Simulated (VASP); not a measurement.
# Te2Au (Calaverite): the relaxed cell at several levels, part 3 of 3

Which functional gives the lattice of Te2Au (Calaverite) as experiment finds it, and is a dearer one worth its cost? LASPH is on for some levels and off for others; the table marks which. The start is a cell from a database of measured crystal structures.

VASP 6.6.1, plane waves and PAW; the level of theory is named at each step.

Still holding for the runs below: This run has no spin polarisation. Its electron count is odd, so without a moment it is a metal by construction. The k-mesh is coarse for a metal.

So far. Step 3 (Relaxation with LDA): It ends at 24.97 Å³/atom, -6.7 % from the start, with 0.00 GPa left. The conventional cell has a = 7.148, b = 4.122 and c = 5.086 Å. Step 4 (Relaxation with PBE): It ends at 26.73 Å³/atom, -0.1 % from the start, with -0.01 GPa left. The conventional cell has a = 7.334, b = 4.205 and c = 5.201 Å.

### Step 5. Relaxation with r2SCAN

This step: r2SCAN; plane waves and PAW (Te, Au) (VASP 6.6.1).

r2SCAN adds the kinetic-energy density, costs more than a GGA and is run with LASPH.

The input, INCAR:

```
SYSTEM = Te2Au
PREC = Accurate
ENCUT = 520
EDIFF = 1E-06
NELM = 100
ISMEAR = -1
SIGMA = 0.05
LREAL = .FALSE.
ALGO = Normal
METAGGA = R2SCAN
LASPH = .TRUE.
NBANDS = 17
LORBIT = 11
LWAVE = .FALSE.
LCHARG = .FALSE.
KPAR = 2
IBRION = 2
NSW = 60
ISIF = 3
EDIFFG = -0.01
```

The input, POSCAR:

```
Te2Au
1.0
    3.5945000000     -2.2035000000      0.0000000000
    3.5945000000      2.2035000000      0.0000000000
   -0.0035388293      0.0000000000      5.0689987647
Te Au
2 1
Direct
    0.3116000000      0.3116000000      0.2878000000
    0.6884000000      0.6884000000      0.7122000000
    0.0000000000      0.0000000000      0.0000000000
```

The input, KPOINTS:

```
Automatic mesh
0
Gamma
7 7 5
0 0 0
```

PAW data sets: Te and Au (PBE family, release 64).

Command:

```
$ mpirun -np 2 vasp_std
```

The log of the run:

```text
[banner, memory and clock lines left out]
running    2 mpi-ranks, on    1 nodes
[...]
[... a notice as in an earlier step ...]

 LDA part: xc-table for (None), standard interpolation
 POSCAR, INCAR and KPOINTS ok, starting setup
[...]
entering main loop
       N       E                     dE             d eps       ncg     rms          rms(c)
DAV:   1     0.158957755098E+02    0.15896E+02   -0.98211E+03  2456   0.115E+03
DAV:   2    -0.103470811513E+03   -0.11937E+03   -0.11647E+03  3124   0.211E+02
DAV:   3    -0.107880941486E+03   -0.44101E+01   -0.43796E+01  2786   0.418E+01
DAV:   4    -0.107931871963E+03   -0.50930E-01   -0.50908E-01  3248   0.491E+00
[...]
DAV:  14    -0.101576808707E+03    0.62979E-05   -0.13474E-05  2486   0.371E-02    0.126E-02
DAV:  15    -0.101576809736E+03   -0.10289E-05   -0.14275E-06  1385   0.853E-03    0.183E-03
DAV:  16    -0.101576809882E+03   -0.14673E-06   -0.98785E-08  1262   0.273E-03
   1 F= -.10157681E+03 E0= -.10157099E+03  d E =-.101577E+03
[... from here on, the cycles between the ionic steps are left out ...]
   2 F= -.10159783E+03 E0= -.10159133E+03  d E =-.210227E-01
   3 F= -.10159818E+03 E0= -.10159165E+03  d E =-.213740E-01
   4 F= -.10160892E+03 E0= -.10160321E+03  d E =-.107325E-01
   5 F= -.10160910E+03 E0= -.10160356E+03  d E =-.109177E-01
   6 F= -.10161813E+03 E0= -.10161374E+03  d E =-.902775E-02
   7 F= -.10161914E+03 E0= -.10161516E+03  d E =-.100347E-01
   8 F= -.10162028E+03 E0= -.10161627E+03  d E =-.114072E-02
   9 F= -.10162041E+03 E0= -.10161637E+03  d E =-.127396E-02
  10 F= -.10162109E+03 E0= -.10161712E+03  d E =-.680394E-03
  11 F= -.10162160E+03 E0= -.10161772E+03  d E =-.118859E-02
  12 F= -.10162166E+03 E0= -.10161783E+03  d E =-.125182E-02
  13 F= -.10162239E+03 E0= -.10161870E+03  d E =-.732172E-03
  14 F= -.10162296E+03 E0= -.10161940E+03  d E =-.129589E-02
  15 F= -.10162298E+03 E0= -.10161944E+03  d E =-.131588E-02
  16 F= -.10162360E+03 E0= -.10162011E+03  d E =-.617749E-03
  17 F= -.10162390E+03 E0= -.10162043E+03  d E =-.925259E-03
  18 F= -.10162393E+03 E0= -.10162045E+03  d E =-.947125E-03
  19 F= -.10162403E+03 E0= -.10162060E+03  d E =-.104340E-03
  20 F= -.10162414E+03 E0= -.10162070E+03  d E =-.212075E-03
[...]
reached required accuracy - stopping structural energy minimisation
```

Run time: 19 min. Hardware: 2 MPI ranks of Intel Xeon 6975P-C (Granite Rapids), shared host; peak memory 0.59 GiB.

Parts of OUTCAR (step 5):

```text
  Total        0.0081386      0.0227217     -0.0044629      0.0000000      0.0000000      0.0109285
  in kB        0.1652949      0.4614749     -0.0906413      0.0000000      0.0000000      0.2219565
  external PRESSURE =       0.1787095 kB  Pullay stress =       0.0000000 kB

 POSITION                                       TOTAL-FORCE (eV/Angst)
 -----------------------------------------------------------------------------------
      2.32077      0.00000      1.49208         0.003907      0.000000      0.001270
      4.92124      0.00000      3.66735        -0.003907      0.000000     -0.001270
      0.00000      0.00000     -0.00000        -0.000000      0.000000      0.000000
 -----------------------------------------------------------------------------------
    total drift:                                0.000000      0.000000      0.000000

  FREE ENERGIE OF THE ION-ELECTRON SYSTEM (eV)
  ---------------------------------------------------
  free  energy   TOTEN  =      -101.6241371390 eV

  energy  without entropy=     -101.6172577811  energy(sigma->0) =     -101.62069746

[... 2 parts as in an earlier step ...]

[... 2 further parts left out ...]
[key lines of the parts left out:]
E-fermi :   7.4348
```

The steps of the relaxation:

```csv
step,energy less that of the first step (eV),largest force (eV/Å),pressure (GPa),volume (Å³)
1,0.0000,0.1476,0.15,80.30
2,-0.0210,0.0315,-0.72,80.57
3,-0.0214,0.0525,-0.82,80.61
4,-0.0321,0.1068,0.49,79.09
5,-0.0323,0.1183,0.68,78.88
6,-0.0413,0.1024,0.29,79.17
7,-0.0423,0.0914,0.12,79.30
8,-0.0435,0.0684,-0.17,79.56
9,-0.0436,0.0573,-0.36,79.73
10,-0.0443,0.0579,-0.24,79.55
11,-0.0448,0.0589,-0.07,79.30
12,-0.0449,0.0593,0.02,79.18
13,-0.0456,0.0522,0.04,79.07
14,-0.0461,0.0434,0.10,78.89
15,-0.0462,0.0420,0.12,78.85
16,-0.0468,0.0301,-0.02,78.95
17,-0.0471,0.0206,-0.16,79.05
18,-0.0471,0.0188,-0.19,79.09
19,-0.0472,0.0161,0.15,78.75
20,-0.0473,0.0041,0.02,78.89
```

```csv
cell as run,before,after,change
a (Å),4.216,4.193,-0.6 %
b (Å),4.216,4.193,-0.6 %
c (Å),5.069,5.196,+2.5 %
α (°),90.03,90.53,+0.6 %
β (°),90.03,90.53,+0.6 %
γ (°),63.02,59.73,-5.2 %
volume (Å³/atom),26.77,26.30,-1.8 %
```

The atoms that moved most (Å, as changes of fractional coordinates times the final cell):

```csv
atom,dx,dy,dz,length
Te2,-0.063,0.000,-0.008,0.064
Te1,0.063,0.000,0.008,0.064
```

Final coordinates:

```xyz
3
Lattice="3.6359 -2.0879 -0.0182 3.6359 2.0879 -0.0182 -0.0298 0.0000 5.1959" Properties=species:S:1:pos:R:3 pbc="T T T"
Te    2.3208    0.0000    1.4921
Te    4.9212    0.0000    3.6673
Au    0.0000    0.0000    0.0000
```

It ends at 26.30 Å³/atom, -1.8 % from the start, with 0.02 GPa left. The conventional cell has a = 7.272, b = 4.176 and c = 5.196 Å.

### Step 6. Relaxation with PBEsol + D3(BJ)

This step: PBEsol with D3(BJ); plane waves and PAW (Te, Au) (VASP 6.6.1).

A dispersion term adds the long-range attraction that semilocal functionals lack. D3 with Becke-Johnson damping keeps a finite attraction at short range.

INCAR: that of step 5 with these lines changed.

```diff
@@ -9,4 +9,4 @@
 ALGO = Normal
-METAGGA = R2SCAN
-LASPH = .TRUE.
+GGA = PS
+IVDW = 12
 NBANDS = 17
```

POSCAR is that of step 5.

KPOINTS is that of step 5.

Command:

```
$ mpirun -np 2 vasp_std
```

The log of the run:

```text
[banner, memory and clock lines left out]
running    2 mpi-ranks, on    1 nodes
[...]
[... a notice as in an earlier step ...]

 LDA part: xc-table for (Slater+PW92), standard interpolation
 POSCAR, INCAR and KPOINTS ok, starting setup
[...]
entering main loop
       N       E                     dE             d eps       ncg     rms          rms(c)
[... 13 cycles as in an earlier step ...]
   1 F= -.12622759E+02 E0= -.12616614E+02  d E =-.126228E+02
[... from here on, the cycles between the ionic steps are left out ...]
   2 F= -.12708509E+02 E0= -.12703106E+02  d E =-.857499E-01
   3 F= -.12752848E+02 E0= -.12746908E+02  d E =-.130089E+00
   4 F= -.12787861E+02 E0= -.12782680E+02  d E =-.350133E-01
   5 F= -.12787905E+02 E0= -.12782769E+02  d E =-.350567E-01
   6 F= -.12808112E+02 E0= -.12803485E+02  d E =-.202073E-01
   7 F= -.12819210E+02 E0= -.12814753E+02  d E =-.313054E-01
   8 F= -.12829604E+02 E0= -.12825269E+02  d E =-.103939E-01
   9 F= -.12830335E+02 E0= -.12826005E+02  d E =-.111249E-01
  10 F= -.12830990E+02 E0= -.12826544E+02  d E =-.654671E-03
  11 F= -.12831662E+02 E0= -.12826894E+02  d E =-.132670E-02
  12 F= -.12832205E+02 E0= -.12827346E+02  d E =-.543308E-03
  13 F= -.12832323E+02 E0= -.12827389E+02  d E =-.661153E-03
  14 F= -.12832578E+02 E0= -.12827541E+02  d E =-.255669E-03
  15 F= -.12832666E+02 E0= -.12827535E+02  d E =-.342994E-03
  16 F= -.12832876E+02 E0= -.12827520E+02  d E =-.210612E-03
  17 F= -.12833075E+02 E0= -.12827234E+02  d E =-.409083E-03
  18 F= -.12833079E+02 E0= -.12827165E+02  d E =-.413504E-03
  19 F= -.12833180E+02 E0= -.12827001E+02  d E =-.101155E-03
  20 F= -.12833181E+02 E0= -.12826975E+02  d E =-.101422E-03
  21 F= -.12833244E+02 E0= -.12826909E+02  d E =-.633349E-04
 trial-energy change:   -0.000063  1 .order   -0.000063   -0.000091   -0.000036
 step:   1.6827(harm=  1.6827)  dis= 0.00351  next Energy=   -12.833256 (dE=-0.755E-04)
 reached required accuracy - stopping structural energy minimisation
```

Wall time 4.9 min (2 MPI ranks); peak memory 0.58 GiB; 9.7 min of CPU time.

From OUTCAR (step 6):

```text
 Edisp (eV)   -1.56820

 Edisp (eV)   -1.56782

  Total       0.00671     0.00827     0.01216     0.00000     0.00000    -0.01345
  in kB       0.14713     0.18133     0.26662     0.00000     0.00000    -0.29491
  external pressure =        0.20 kB  Pullay stress =        0.00 kB

 POSITION                                       TOTAL-FORCE (eV/Angst)
 -----------------------------------------------------------------------------------
      2.33116      0.00000      1.46023         0.003720      0.000000      0.008388
      4.75713      0.00000      3.54622        -0.003720      0.000000     -0.008388
      0.00000     -0.00000      0.00000        -0.000000      0.000000      0.000000
 -----------------------------------------------------------------------------------
    total drift:                               -0.000000      0.000000     -0.000000

  FREE ENERGIE OF THE ION-ELECTRON SYSTEM (eV)
  ---------------------------------------------------
  free  energy   TOTEN  =       -12.8332440095 eV

  energy  without entropy=      -12.8205739680  energy(sigma->0) =      -12.82690899

[... 2 parts as in an earlier step ...]

[... 2 further parts left out ...]
[key lines of the parts left out:]
E-fermi :   8.4972
```

After so large a change of volume the plane waves of the start cell no longer fit, so the final stress carries a basis-set error.

It ends at 24.36 Å³/atom, -9.0 % from the start, with 0.02 GPa left. The conventional cell has a = 7.106, b = 4.092 and c = 5.027 Å. Against plain PBEsol, the dispersion term moves a by -1.2 %, b by -1.3 % and c by -1.5 %.

### Step 7. The cells as a table

This step: relaxed cells at several levels; plane waves and PAW (VASP 6.6.1).

No new run; the numbers come from the runs before.

Lengths are those of the conventional cell; cost is the wall time of each run, as given at its step, times its ranks, without the set-up around it; LASPH differs between rows, which moves results and costs too. Results by level, by row:

```csv
level,volume (Å³/atom),change from the start (%),a (Å),b (Å),c (Å),cost (core minutes),LASPH
PBEsol,25.36,-5.3,7.193,4.144,5.106,7.53,off
LDA,24.97,-6.7,7.148,4.122,5.086,5.73,off
PBE,26.73,-0.1,7.334,4.205,5.201,8.23,off
r2SCAN,26.3,-1.8,7.272,4.176,5.196,37.4,on
PBEsol + D3(BJ),24.36,-9,7.106,4.092,5.027,9.77,off
```

### Step 8. Outcome

| Item | Value |
| --- | --- |
| volume, PBEsol | 25.36 Å³/atom |
| volume, LDA | 24.97 Å³/atom |
| volume, PBE | 26.73 Å³/atom |
| volume, r2SCAN | 26.30 Å³/atom |
| volume, PBEsol + D3(BJ) | 24.36 Å³/atom |

In words: For Te2Au (Calaverite) the levels give volumes between 24.36 Å³/atom (PBEsol + D3(BJ)) and 26.73 Å³/atom (PBE), a spread of 9.7 %, while the cost of the finished runs spans a factor of 6.5. Against the volume of the start, a cell from experiment, PBE comes nearest (-0.1 %) and PBEsol + D3(BJ) lies farthest (-9.0 %); thermal expansion is in that cell alone. Within 2 % of it: PBE and r2SCAN. The costs hold the number of ionic steps as well as the price of the functional. Against the listed lengths the levels give a from -1.1 % to +2.0 %, b from -7.2 % to -4.6 % and c from -0.8 % to +2.6 %. Adding D3(BJ) to PBEsol changes the volume by -3.9 % (a by -1.2 %, b by -1.3 % and c by -1.5 %). Within 0.02 Å all end in space group C2/m; the runs can't lower the symmetry of the start. The k-sampling is coarse for a metal, so the Fermi level, pressures and the shape of the cell carry errors. Spin-orbit coupling is left out. LASPH is on for some levels and off for others, so differences between them are not the functional's alone. Each is a single relaxation on the plane waves of the start cell, so larger changes of volume carry a basis-set error that was not tested here. Zero-point and thermal expansion are not included.

[Lines on the potential files, build, host, timing and source positions are cut from VASP's logs without a mark.]

[Logs are printed without paths, hosts, clocks, repeated set-up lines and the standing remarks that a program may print on its own settings, such as how far it seeks lower states.]

[Hosts, paths, dates, database ids (printed as entryN), source tags and the programs' standing remarks are cut or masked in the printed files.]

[A measured line is paired with the nearest computed mode of its activity, which favours agreement.]

[In band tables of VASP the shares of atoms and orbitals are scaled to a sum of 1 inside the atoms' spheres.]
